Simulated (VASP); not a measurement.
# Na3B20 (P1) in VASP: a series of runs

The runs below take Na3B20 through single point, with PBEsol.

Everything below comes from runs of VASP 6.6.1. Logs are shortened: lines on timing, memory, paths and dates and some standing lists are left out, and cuts for length are marked.

## 1. The cell of the first run

The typed cell holds 23 atoms: a = 9.870 Å, b = 9.870 Å, c = 4.192 Å, α = 90.00°, β = 90.00°, γ = 146.08°.

## 2. Single point, PBEsol

Contents of INCAR:

```
SYSTEM = Na3B20
PREC     = Accurate       ! precision mode
ENCUT    = 520            ! plane-wave cutoff, eV
EDIFF    = 1E-7           ! SCF threshold, eV
ISMEAR   = -1             ! smearing method
SIGMA    = 0.05           ! smearing width, eV
LREAL    = Auto         
LASPH    = .True.         ! aspherical terms in the spheres
NELM     = 100            ! most SCF steps
ALGO     = Normal         ! electronic algorithm
ISIF     = 2              ! what is computed and relaxed
LWAVE    = .False.        ! write WAVECAR
LCHARG   = .False.        ! write CHGCAR
GGA      = PS             ! functional
NBANDS   = 58             ! bands
```

Contents of KPOINTS:

```
regular mesh
0
Gamma
  2 2 3
  0 0 0
```

Contents of POSCAR:

```
Na3B20
1.0
    2.8789540000     -9.4407170000      0.0000000000
    2.8789540000      9.4407170000      0.0000000000
    0.0000000000      0.0000000000      4.1921060000
Na B
3 20
Direct
    0.6756112897      0.4069346627     -0.0372843626
    0.3439569215      0.6276112244      0.0181770213
    0.0098314815     -0.0100398905      0.0180338951
    0.4860702342      0.4983150669      0.8143400954
    0.4914258011      0.4926121516      0.2135680729
    0.4509059088      0.0489978757      0.4638718582
    0.5713963886      0.9723934739      0.4987469305
    0.9846944983      0.5657644531      0.5647757953
    0.0332597983      0.4299987324      0.4622974705
    0.2563513957      0.0234029873      0.4822397144
    0.7414777663      0.9744579520      0.4943815829
    0.9610082145      0.7186643332      0.5080024217
    0.0286114284      0.2534354539      0.4952880485
    0.2593045857      0.7520002146      0.4772064447
    0.7472877264      0.2598141585      0.4544493865
    0.1608259474      0.8193564383      0.7873131071
    0.8469358271      0.1961166149      0.7568033824
    0.1652681530      0.8276966529      0.2140451601
    0.8249524223      0.1764529492      0.1910018497
    0.3811414956      0.2911165537      0.4884895563
    0.6136077518      0.7050308927      0.5101731683
    0.6899436947      0.6002471176      0.5090758678
    0.3008539602      0.4050621469      0.5266565302
```

Potentials or basis: VASP PAW PBE potentials, release 64 (Na_pv, B).

On the command line:

```
$ cat potpaw_PBE.64/Na_pv/POTCAR potpaw_PBE.64/B/POTCAR > POTCAR
$ mpirun -np 1 vasp_std > vasp.out
```

OUTCAR:

```text
SYSTEM = Na3B20
   PREC = Accurate
   ENCUT = 520
   EDIFF = 1E-7
   ISMEAR = -1
   LREAL = Auto
   LASPH = .True.
   NELM = 100
   ISIF = 2
   GGA = PS

 ion  position               nearest neighbor table
   1  0.676  0.407  0.963-
   2  0.344  0.628  0.018-
   3  0.010  0.990  0.018-
   4  0.486  0.498  0.814-   5 1.68  23 1.69  21 1.76  22 1.83  20 1.90
   5  0.491  0.493  0.214-   4 1.68  20 1.70  22 1.75  21 1.79  23 1.82
   6  0.451  0.049  0.464-  15 1.67  10 1.72  14 1.72   7 1.87  18 1.90  16 2.10
   7  0.571  0.972  0.499-  11 1.66  15 1.71  14 1.76  17 1.86   6 1.87  19 1.90
   8  0.985  0.566  0.565-  14 1.61  16 1.71  12 1.72  15 1.75   9 1.81  18 2.09
   9  0.033  0.430  0.462-  15 1.71  13 1.71  17 1.79  19 1.80   8 1.81  14 1.82
  10  0.256  0.023  0.482-  18 1.71   6 1.72  12 1.73  20 1.76  16 1.85
  11  0.741  0.974  0.494-  13 1.63   7 1.66  21 1.76  17 1.82  19 1.88
  12  0.961  0.719  0.508-   8 1.72  16 1.73  10 1.73  18 1.77  22 1.83
  13  0.029  0.253  0.495-  11 1.63  23 1.67   9 1.71  17 1.75  19 1.93
  14  0.259  0.752  0.477-   8 1.61   6 1.72   7 1.76   9 1.82  18 1.95  16 2.04
  15  0.747  0.260  0.454-   6 1.67   9 1.71   7 1.71   8 1.75  19 1.88  17 2.00
  16  0.161  0.819  0.787-   8 1.71  12 1.73  18 1.79  10 1.85  14 2.04   6 2.10
  17  0.847  0.196  0.757-  13 1.75   9 1.79  11 1.82  19 1.82   7 1.86  15 2.00
  18  0.165  0.828  0.214-  10 1.71  12 1.77  16 1.79   6 1.90  14 1.95   8 2.09
  19  0.825  0.176  0.191-   9 1.80  17 1.82  15 1.88  11 1.88   7 1.90  13 1.93
  20  0.381  0.291  0.488-   5 1.70  10 1.76  22 1.78  23 1.84   4 1.90
  21  0.614  0.705  0.510-  22 1.71  11 1.76   4 1.76  23 1.77   5 1.79
  22  0.690  0.600  0.509-  21 1.71   5 1.75  20 1.78  12 1.83   4 1.83
  23  0.301  0.405  0.527-  13 1.67   4 1.69  21 1.77   5 1.82  20 1.84

  LATTYP: Found a base centered orthorhombic cell.
 ALAT       =     5.7579080000
 B/A-ratio  =     3.2792177298
 C/A-ratio  =     0.7280606081

  Lattice vectors:

 A1 = (   2.8789540000,  -9.4407170000,   0.0000000000)
 A2 = (   2.8789540000,   9.4407170000,   0.0000000000)
 A3 = (   0.0000000000,   0.0000000000,   4.1921060000)

Analysis of symmetry for initial positions (statically):
=====================================================================
 Subroutine PRICEL returns:
 Original cell was already a primitive cell.

 Routine SETGRP: Setting up the symmetry group for a
 base centered orthorhombic supercell.

 Subroutine GETGRP returns: Found  1 space group operations
 (whereof  1 operations were pure point group operations)
 out of a pool of  8 trial point group operations.

The static configuration has the point symmetry C_1 .

Analysis of symmetry for dynamics (positions and initial velocities):
=====================================================================
 Subroutine PRICEL returns:
 Original cell was already a primitive cell.

 Routine SETGRP: Setting up the symmetry group for a
 base centered orthorhombic supercell.

 Subroutine GETGRP returns: Found  1 space group operations
 (whereof  1 operations were pure point group operations)
 out of a pool of  8 trial point group operations.

The dynamic configuration has the point symmetry C_1 .

 Subroutine INISYM returns: Found  1 space group operations
 (whereof  1 operations are pure point group operations),
 and found     1 'primitive' translations

----------------------------------------------------------------------------------------

                                     Primitive cell

  volume of cell :     227.8778

  direct lattice vectors                    reciprocal lattice vectors
     2.878954000 -9.440717000  0.000000000     0.173674189 -0.052962079  0.000000000
     2.878954000  9.440717000  0.000000000     0.173674189  0.052962079  0.000000000
     0.000000000  0.000000000  4.192106000     0.000000000  0.000000000  0.238543586

  length of vectors
     9.869929767  9.869929767  4.192106000     0.181570112  0.181570112  0.238543586

  position of ions in fractional coordinates (direct lattice)
     0.675611290  0.406934663  0.962715637
     0.343956922  0.627611224  0.018177021
     0.009831482  0.989960109  0.018033895
     0.486070234  0.498315067  0.814340095
     0.491425801  0.492612152  0.213568073
     0.450905909  0.048997876  0.463871858
[... 15 lines left out ...]
     0.689943695  0.600247118  0.509075868
     0.300853960  0.405062147  0.526656530

  ion indices of the primitive-cell ions
   primitive index   ion index
                 1           1
                 2           2
                 3           3
                 4           4
                 5           5
                 6           6
[... 15 lines left out ...]
                22          22
                23          23

----------------------------------------------------------------------------------------

 KPOINTS: regular mesh

Automatic generation of k-mesh.
 Grid dimensions read from file:
 generate k-points for:    2    2    3

 Generating k-lattice:

  Cartesian coordinates                     Fractional coordinates (reciprocal lattice)
     0.086837094 -0.026481040  0.000000000     0.500000000 -0.000000000  0.000000000
     0.086837094  0.026481040  0.000000000    -0.000000000  0.500000000  0.000000000
     0.000000000  0.000000000  0.079514529     0.000000000  0.000000000  0.333333333

  Length of vectors
     0.090785056  0.090785056  0.079514529

  Shift w.r.t. Gamma in fractional coordinates (k-lattice)
     0.000000000  0.000000000  0.000000000

 Subroutine IBZKPT returns following result:
 ===========================================

 Found      8 irreducible k-points:

 Following reciprocal coordinates:
            Coordinates               Weight
  0.000000  0.000000  0.000000      1.000000
  0.500000  0.000000  0.000000      1.000000
  0.000000  0.500000  0.000000      1.000000
  0.500000  0.500000  0.000000      1.000000
  0.000000  0.000000  0.333333      2.000000
  0.500000  0.000000  0.333333      2.000000
  0.000000  0.500000 -0.333333      2.000000
  0.500000  0.500000  0.333333      2.000000
   k-points           NKPTS =      8   k-points in BZ     NKDIM =      8   number of bands    NBANDS=     58
   number of dos      NEDOS =    301   number of ions     NIONS =     23
   total plane-waves  NPLWV = 204800
   dimension x,y,z NGX =    80 NGY =   80 NGZ =   32
   dimension x,y,z NGXF=   160 NGYF=  160 NGZF=   64
   ions per type =               3  20
   NGX,Y,Z   is equivalent  to a cutoff of  13.47, 13.47, 12.69 a.u.
   NGXF,Y,Z  is equivalent  to a cutoff of  26.95, 26.95, 25.38 a.u.
 SYSTEM =  Na3B20
   PREC   = accura    normal or accurate (medium, high low for compatibility)
   ISTART =      0    job   : 0-new  1-cont  2-samecut
   ICHARG =      2    charge: 1-file 2-atom 10-const
   ISPIN  =      1    spin polarized calculation?
   LNONCOLLINEAR =      F non collinear calculations
   LSORBIT =      F    spin-orbit coupling
   LASPH  =      T    aspherical Exc in radial PAW
   ENCUT  =  520.0 eV  38.22 Ry    6.18 a.u.  18.35 18.35  7.79*2*pi/ulx,y,z
   NELM   =    100;   NELMIN=  2; NELMDL= -5     # of ELM steps
   EDIFF  = 0.1E-06   stopping-criterion for ELM
   LREAL  =      T    real-space projection
   EDIFFG = 0.1E-05   stopping-criterion for IOM
   NSW    =      0    number of steps for IOM
   IBRION =     -1    ionic relax: 0-MD 1-quasi-New 2-CG
   NFREE  =      0    steps in history (QN), initial steepest desc. (CG)
   ISIF   =      2    stress and relaxation
   ISYM   =      2    0-nonsym 1-usesym 2-fastsym
   POTIM  = 0.5000    time-step for ionic-motion
   TEBEG  =    0.0;   TEEND  =   0.0 temperature during run
   PSTRESS=    0.0 pullay stress
   NELECT =      81.0000    total number of electrons
   NUPDOWN=      -1.0000    fix difference up-down
   EMIN   =  10.00;   EMAX   =-10.00  energy-range for DOS
   EFERMI =   0.00;   METHOD = LEGACY
   ISMEAR =    -1;   SIGMA  =   0.05  broadening in eV -4-tet -1-fermi 0-gaus
   EFERMI_NEDOS =   21; number of points for ismear=-14 and -15
   IALGO  =     38    algorithm
   IMIX   =      4    mixing-type and parameters
     AMIX     =   0.40;   BMIX     =  1.00
     AMIX_MAG =   1.60;   BMIX_MAG =  1.00
  volume/ion in A,a.u.               =       9.91        66.86
  Fermi-wavevector in a.u.,A,eV,Ry     =   1.159674  2.191466 18.297705  1.344843
  Thomas-Fermi vector in A             =   2.296264
   LORBIT       =      0    0 simple, 1 ext, 2 COOP (PROOUT), +10 PAW based schemes
   GGA     = PS    functional components
   LHFCALC =     F    Hartree Fock is set to
   AEXX    =    0.0000 exact exchange contribution
   IVDW    =     0    specifies the selected vdW correction
   LEPSILON=     F    determine dielectric tensor
   LRPA    =     F    only Hartree local field effects (RPA)
 non-spin polarized calculation
  energy-cutoff  :      520.00
  volume of cell :      227.88
 maximum number of plane-waves:      6162
 NGX is ok and might be reduce to    80
   NGX = 37   NGY = 37   NGZ = 15

 number of electron      80.9999998 magnetization

 Free energy of the ion-electron system (eV)
  ---------------------------------------------------
  ext. energy  EPLUGINS =         0.00000000
  ---------------------------------------------------
  free energy    TOTEN  =      -143.73240978 eV

  energy without entropy =     -143.70229737  energy(sigma->0) =     -143.71735358

 E-fermi :   3.3871     XC(G=0): -10.1706

 val. band max:        3.2357362235   @ k =   0.0000   0.0000   0.0000
 cond. band min:       3.3945572778   @ k =   0.0000   0.5000   0.0000
 fundamental gap:      0.1588210543
 Fermi energy:         3.3871240363

 k-point     1 :       0.0000    0.0000    0.0000
  band No.  band energies     occupation
      1     -19.9695      2.00000
      2     -19.9641      2.00000
      3     -19.9489      2.00000
      4     -19.9179      2.00000
      5     -19.9073      2.00000
      6     -19.8738      2.00000
[... 44 lines left out ...]
     51       8.6877      0.00000
     52       8.8487      0.00000
[... 383 lines left out ...]
     51       9.1982      0.00000
     52       9.4167      0.00000
 [bands above 52 left out]

------------------------ aborting loop because EDIFF is reached ----------------------------------------

  FORCE on cell =-STRESS in cart. coord.  units (eV):
  Direction    XX          YY          ZZ          XY          YZ          ZX
  --------------------------------------------------------------------------------------
  -------------------------------------------------------------------------------------
  Total       -6.9270937     -8.0548727     -3.7656984     -1.2100044      0.2554103      1.1467941
  in kB      -48.7034461    -56.6327052    -26.4761090     -8.5073750      1.7957545      8.0629522
  external PRESSURE =     -43.9374201 kB  Pullay stress =       0.0000000 kB

 VOLUME and BASIS-vectors are now :
 -----------------------------------------------------------------------------
  energy-cutoff  :      520.00
  volume of cell :      227.88
      direct lattice vectors                 reciprocal lattice vectors
     2.878954000 -9.440717000  0.000000000     0.173674189 -0.052962079  0.000000000
     2.878954000  9.440717000  0.000000000     0.173674189  0.052962079  0.000000000
     0.000000000  0.000000000  4.192106000     0.000000000  0.000000000  0.238543586

 POSITION                                       TOTAL-FORCE (eV/Angst)
 -----------------------------------------------------------------------------------
      3.11660     -2.53650      4.03581        -0.583172      0.163735      0.545867
      2.79710      2.67790      0.07620         0.220266     -0.319723     -0.247207
      2.87835      9.25312      0.07560         0.001103      0.158008     -0.075494
      2.83400      0.11560      3.41380         0.093824     -1.253477     -0.556660
      2.83300      0.01120      0.89530         0.172286      0.881576      0.090902
      1.43920     -3.79430      1.94460        -2.064622     -0.093145      0.337268
[... 15 lines left out ...]
      3.71440     -0.84680      2.13410         0.559246     -1.480949      0.392383
      2.03230      0.98380      2.20780        -0.492244     -1.054359     -1.075939
 -----------------------------------------------------------------------------------
    total drift:                                0.000783      0.000759     -0.000083

  FREE ENERGIE OF THE ION-ELECTRON SYSTEM (eV)
  ---------------------------------------------------
  free  energy   TOTEN  =      -143.7324097760 eV

  energy  without entropy=     -143.7022973745  energy(sigma->0) =     -143.71735358
```

Wall time 12 min (1 thread of AMD EPYC 7R43 (Zen 3), shared host); peak memory 0.42 GiB.

What came out:

```
Free energy            : -143.7324 eV
Pressure               : -4.4 GPa
Largest force          : 2.544 eV/Å
Band gap on the k mesh : zero (an odd number of electrons rules out a gap without spin polarisation)
```

Forces on the atoms (eV/Å):
```
Na  -0.583  0.164  0.546
Na   0.220 -0.320 -0.247
Na   0.001  0.158 -0.075
B    0.094 -1.253 -0.557
B    0.172  0.882  0.091
B   -2.065 -0.093  0.337
B    0.167  1.197 -0.272
B   -0.506  0.477 -2.447
B    0.209  1.450  0.416
B    1.137  1.140  1.352
B   -1.463 -1.159 -0.370
B   -0.736  1.860 -0.661
B    1.476  0.780 -0.197
B    0.806 -0.775  0.133
B    0.776 -0.878  0.846
B    1.085 -0.427  1.389
B   -1.584  0.141  1.753
B   -0.033 -1.550 -1.060
B    0.606 -0.190 -0.862
B   -0.025 -0.170  0.986
B    0.177  1.103 -0.417
B    0.559 -1.481  0.392
B   -0.492 -1.054 -1.076
```

Stress tensor (GPa, compression positive):
```
-4.87 -0.85  0.81
-0.85 -5.66  0.18
 0.81  0.18 -2.65
```

Caveat: the k points lie up to 0.57 Å⁻¹ apart, too coarse for converged energies and pressures of a metal; the PAW data sets were made with another functional, which shifts forces and pressure a little.

## 3. Single point, PBEsol

Contents of INCAR:

```
SYSTEM = Na3B20
PREC = Accurate
ENCUT = 520
EDIFF = 1E-6
ISMEAR = -1
SIGMA = 0.05
LREAL = Auto
LASPH = .True.
NELM = 100
ALGO = Normal
ISIF = 2
LWAVE = .False.
LCHARG = .False.
GGA = PS
NBANDS = 58
```

KPOINTS is that of step 2.

Contents of POSCAR:

```
Na3B20
1.0
    2.8789540000     -9.4407170000      0.0000000000
    2.8789540000      9.4407170000      0.0000000000
    0.0000000000      0.0000000000      4.1921060000
Na B
3 20
Direct
    0.7174688308      0.4528173218     -0.0382623913
    0.3232041638      0.6047717608      0.0510244731
    0.0313413274      0.0000937008      0.0579899459
    0.5006954628      0.5026550597      0.7952804629
    0.4973163424      0.5107581180      0.2104908607
    0.4211145208      0.0308899224      0.4663765659
    0.5793509747      0.9830914957      0.4396596842
    0.9738462847      0.5720971378      0.4608423547
    0.0274087939      0.4391148116      0.4858894312
    0.2675371479      0.0357327203      0.5028975889
    0.7477104371      0.9745470217      0.5067858494
    0.9523301383      0.7249109708      0.4482949620
    0.0431010146      0.2672894952      0.4707896222
    0.2648579617      0.7625638033      0.4659948961
    0.7424615108      0.2530389383      0.4519446789
    0.1837659042      0.8340343107      0.7542748203
    0.8499953830      0.1962526641      0.7873369614
    0.1654113653      0.8097692038      0.1883301615
    0.8588086436      0.2038689817      0.1757350601
    0.3699077981      0.2882826419      0.5251775599
    0.6131591902      0.7061394162      0.4887280999
    0.6857950879      0.5847010714      0.5238655702
    0.2927174124      0.3926356707      0.5086703437
```

Potentials or basis: VASP PAW PBE potentials, release 64 (Na_pv, B).

On the command line:

```
$ cat potpaw_PBE.64/Na_pv/POTCAR potpaw_PBE.64/B/POTCAR > POTCAR
$ mpirun -np 1 vasp_std > vasp.out
```

It took 7.8 min on 1 thread of AMD EPYC 7R43 (Zen 3), shared host; peak memory 0.42 GiB.

Results (log left out):

```
Free energy            : -143.0363 eV
Pressure               : -3.0 GPa
Largest force          : 3.645 eV/Å
Band gap on the k mesh : zero (an odd number of electrons rules out a gap without spin polarisation)
```

Forces in eV/Å, atoms in the order of the input:
```
Na  -0.947 -0.180  0.314
Na   0.663 -0.277 -0.858
Na  -0.056  0.410 -0.296
B    0.137  1.078  1.974
B   -0.539 -1.802 -0.815
B    2.096 -2.967 -0.290
B   -0.643 -0.363  1.065
B   -0.552 -0.929  0.528
B    0.056 -0.831  0.290
B   -0.877  3.302 -0.627
B   -0.342  0.609 -0.568
B    1.077 -0.878  1.944
B   -0.826  2.421  0.846
B   -1.574 -1.262  0.065
B    1.246  1.077  0.389
B   -1.035 -0.267  1.099
B   -0.213  0.011 -3.294
B    1.230  1.403 -1.650
B   -1.253  0.193  2.445
B    0.193 -1.410 -1.440
B    0.245  0.429  1.309
B    0.574  1.320 -2.280
B    1.341 -1.087 -0.153
```

Stress tensor (GPa, compression positive):
```
-4.20  1.24 -0.40
 1.24 -2.92  0.77
-0.40  0.77 -1.84
```

Levels at points of the mesh, in eV from the Fermi level:
```csv
k point,band 36,band 37,band 38,band 39,band 40,band 41,band 42,band 43,band 44,band 45
"(0.00, 0.00, 0.00)",-1.56,-1.45,-0.81,-0.31,-0.10,-0.02,1.87,2.00,2.67,2.85
"(0.50, 0.00, 0.00)",-1.79,-1.64,-1.38,-0.85,-0.45,0.08,1.91,2.18,2.48,2.85
"(0.00, 0.50, 0.00)",-1.80,-1.62,-1.30,-0.96,-0.39,0.04,1.96,2.13,2.20,3.05
"(0.50, 0.50, 0.00)",-1.49,-1.31,-1.07,-0.63,-0.25,0.93,1.89,2.07,2.60,3.06
```

Caveat: the k points lie up to 0.57 Å⁻¹ apart, too coarse for converged energies and pressures of a metal; the PAW data sets were made with another functional, which shifts forces and pressure a little.

[end of part 1 of 2]

The gap in the log of VASP goes by the Fermi energy; the results here count the filled bands.